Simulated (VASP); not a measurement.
# Na3Ga (Pm-3m) in VASP: a series of runs, part 2 of 2

VASP 6.6.1. Earlier steps stand in the parts before.

## 5. Single point, r2SCAN

This run uses another cell than the first one, of 29.33 Å³/atom, 1.095 times its volume.

File POSCAR:

```
Na3Ga
1.0
    4.8955203839      0.0000000000      0.0000000000
    0.0000000000      4.8955203839      0.0000000000
    0.0000000000      0.0000000000      4.8955203839
Na Ga
3 1
Direct
    0.5000000000      0.0000000000      0.5000000000
    0.0000000000      0.5000000000      0.5000000000
    0.5000000000      0.5000000000      0.0000000000
    0.0000000000      0.0000000000      0.0000000000
```

File INCAR.step1:

```
PREC = Accurate
ENCUT = 520
ISMEAR = -1
SIGMA = 0.1
LREAL = False
LASPH = True
NELM = 80
NBANDS = 25
GGA = PE
ALGO = Normal
EDIFF = 1E-4
LWAVE = True
LCHARG = False
```

File INCAR.step2:

```
PREC = Accurate
ENCUT = 520
EDIFF = 1E-6
ISMEAR = -1
SIGMA = 0.1
LREAL = False
LASPH = True
NELM = 80
ALGO = Normal
ISIF = 2
LWAVE = False
LCHARG = False
METAGGA = R2SCAN
LMIXTAU = True
NBANDS = 25
ISTART = 1
```

File KPOINTS:

```
regular mesh
0
Gamma
  5 5 5
```

Potentials or basis: VASP PAW PBE potentials, release 64 (Na_pv, Ga_d).

Launch:

```console
$ cat potpaw_PBE.64/Na_pv/POTCAR potpaw_PBE.64/Ga_d/POTCAR > POTCAR
$ cp INCAR.step1 INCAR
$ mpirun -np 1 vasp_std > vasp.out
$ cp INCAR.step2 INCAR
$ mpirun -np 1 vasp_std > vasp.out
```

OUTCAR:

```text
PREC = Accurate
   ENCUT = 520
   EDIFF = 1E-6
   ISMEAR = -1
   LREAL = False
   LASPH = True
   NELM = 80
   ISIF = 2
   METAGGA = R2SCAN
   ISTART = 1

 ion  position               nearest neighbor table
   1  0.500  0.000  0.500-
   2  0.000  0.500  0.500-
   3  0.500  0.500  0.000-
   4  0.000  0.000  0.000-

  LATTYP: Found a simple cubic cell.
 ALAT       =     4.8955203839

  Lattice vectors:
[... 456 lines left out ...]

  FORCE on cell =-STRESS in cart. coord.  units (eV):
  Direction    XX          YY          ZZ          XY          YZ          ZX
  --------------------------------------------------------------------------------------
  -------------------------------------------------------------------------------------
  Total       -0.6773860     -0.6773860     -0.6773860     -0.0000000      0.0000000      0.0000000
  in kB       -9.2501801     -9.2501801     -9.2501801     -0.0000000      0.0000000      0.0000000
  external PRESSURE =      -9.2501801 kB  Pullay stress =       0.0000000 kB

 VOLUME and BASIS-vectors are now :
 -----------------------------------------------------------------------------
  energy-cutoff  :      520.00
  volume of cell :      117.33
      direct lattice vectors                 reciprocal lattice vectors
     4.895520384  0.000000000  0.000000000     0.204268376  0.000000000  0.000000000
     0.000000000  4.895520384  0.000000000     0.000000000  0.204268376  0.000000000
     0.000000000  0.000000000  4.895520384     0.000000000  0.000000000  0.204268376

 POSITION                                       TOTAL-FORCE (eV/Angst)
 -----------------------------------------------------------------------------------
      2.44776      0.00000      2.44776         0.000000      0.000000      0.000000
      0.00000      2.44776      2.44776         0.000000      0.000000      0.000000
      2.44776      2.44776      0.00000         0.000000      0.000000      0.000000
      0.00000      0.00000      0.00000         0.000000      0.000000      0.000000
 -----------------------------------------------------------------------------------
    total drift:                                0.000000      0.000000      0.000000

  FREE ENERGIE OF THE ION-ELECTRON SYSTEM (eV)
  ---------------------------------------------------
  free  energy   TOTEN  =       -21.8834682222 eV

  energy  without entropy=      -21.8198082912  energy(sigma->0) =      -21.85163826
```

OSZICAR.step1:

```text
N       E                     dE             d eps       ncg     rms          rms(c)
DAV:   1     0.271090394481E+03    0.27109E+03   -0.18039E+04   509   0.165E+03
DAV:   2     0.160914786137E+02   -0.25500E+03   -0.25080E+03   500   0.420E+02
DAV:   3    -0.635830324792E+01   -0.22450E+02   -0.22113E+02   627   0.132E+02
DAV:   4    -0.681584605043E+01   -0.45754E+00   -0.45720E+00   538   0.201E+01
DAV:   5    -0.682723400041E+01   -0.11388E-01   -0.11387E-01   670   0.332E+00    0.104E+00
DAV:   6    -0.674571289954E+01    0.81521E-01   -0.47162E-02   562   0.164E+00    0.563E-01
DAV:   7    -0.672065718054E+01    0.25056E-01   -0.51621E-02   615   0.130E+00    0.184E-01
DAV:   8    -0.672099837799E+01   -0.34120E-03   -0.76618E-03   553   0.606E-01    0.541E-02
DAV:   9    -0.672066370901E+01    0.33467E-03   -0.71991E-04   533   0.214E-01    0.982E-03
DAV:  10    -0.672067182183E+01   -0.81128E-05   -0.11896E-04   457   0.686E-02
   1 F= -.67206718E+01 E0= -.66900411E+01  d E =-.612615E-01
```

Wall time 44 s (1 thread of Intel Xeon 6975P-C (Granite Rapids), shared host); peak memory 0.21 GiB.

Results:

```yaml
Free_energy: -21.8835 eV
Pressure: -0.9 GPa
Band_gap_on_the_k_mesh: none (metal or under the smearing width)
```

Caveat: the PAW data sets were made with another functional, which shifts forces and pressure a little.

## 6. Single point, r2SCAN

This run uses another cell than the first one, of 30.18 Å³/atom, 1.126 times its volume.

File POSCAR:

```
Na3Ga
1.0
    4.9421471938      0.0000000000      0.0000000000
    0.0000000000      4.9421471938      0.0000000000
    0.0000000000      0.0000000000      4.9421471938
Na Ga
3 1
Direct
    0.5000000000      0.0000000000      0.5000000000
    0.0000000000      0.5000000000      0.5000000000
    0.5000000000      0.5000000000      0.0000000000
    0.0000000000      0.0000000000      0.0000000000
```

File INCAR.step1:

```
PREC = Accurate ; ENCUT = 520
ISMEAR = -1 ; SIGMA = 0.1
LREAL = False ; LASPH = True
NELM = 80 ; NBANDS = 25
GGA = PE ; ALGO = Normal
EDIFF = 1E-4 ; LWAVE = True
LCHARG = False
```

File INCAR.step2:

```
PREC = Accurate ; ENCUT = 520
EDIFF = 1E-6 ; ISMEAR = -1
SIGMA = 0.1 ; LREAL = False
LASPH = True ; NELM = 80
ALGO = Normal ; ISIF = 2
LWAVE = False ; LCHARG = False
METAGGA = R2SCAN ; LMIXTAU = True
NBANDS = 25 ; ISTART = 1
```

KPOINTS is that of step 5.

Potentials or basis: VASP PAW PBE potentials, release 64 (Na_pv, Ga_d).

Launch:

```console
$ cat potpaw_PBE.64/Na_pv/POTCAR potpaw_PBE.64/Ga_d/POTCAR > POTCAR
$ cp INCAR.step1 INCAR
$ mpirun -np 1 vasp_std > vasp.out
$ cp INCAR.step2 INCAR
$ mpirun -np 1 vasp_std > vasp.out
```

Wall time 67 s (1 thread of Intel Xeon 6975P-C (Granite Rapids), shared host); peak memory 0.27 GiB.

Results (log left out):

| Property | Result |
| --- | --- |
| Free energy | -21.8631 eV |
| Pressure | -1.2 GPa |
| Band gap on the k mesh | none (metal or under the smearing width) |

Levels at points of the mesh, in eV from the Fermi level:
| k point | band 15 | band 16 | band 17 | band 18 | band 19 | band 20 |
| --- | --- | --- | --- | --- | --- | --- |
| (0.00, 0.00, 0.00) | -6.40 | -0.22 | 0.71 | 0.71 | 0.71 | 3.33 |

Caveat: the PAW data sets were made with another functional, which shifts forces and pressure a little.

## 7. The runs side by side

```tsv
cell	gap on the mesh (eV)	pressure (GPa)
Pm-3m, 26.79 Å³/atom	none	0.3
Pm-3m, 27.64 Å³/atom	none	0.0
Pm-3m, 28.49 Å³/atom	none	-0.5
Pm-3m, 29.33 Å³/atom	none	-0.9
Pm-3m, 30.18 Å³/atom	none	-1.2
```

Alike in all rows: task single point; level r2SCAN; potentials or basis VASP PAW PBE potentials, release 64 (Na_pv, Ga_d); no spin polarisation; k mesh 5 × 5 × 5; cutoff (eV) 520; smearing fermi-dirac 0.1 eV.

Every run on the cell as given and a fine mesh finds a metal.

Caveats: the PAW data sets were made with another functional, which shifts forces and pressure a little.

Absolute energies hang on the potentials; compare differences alone.
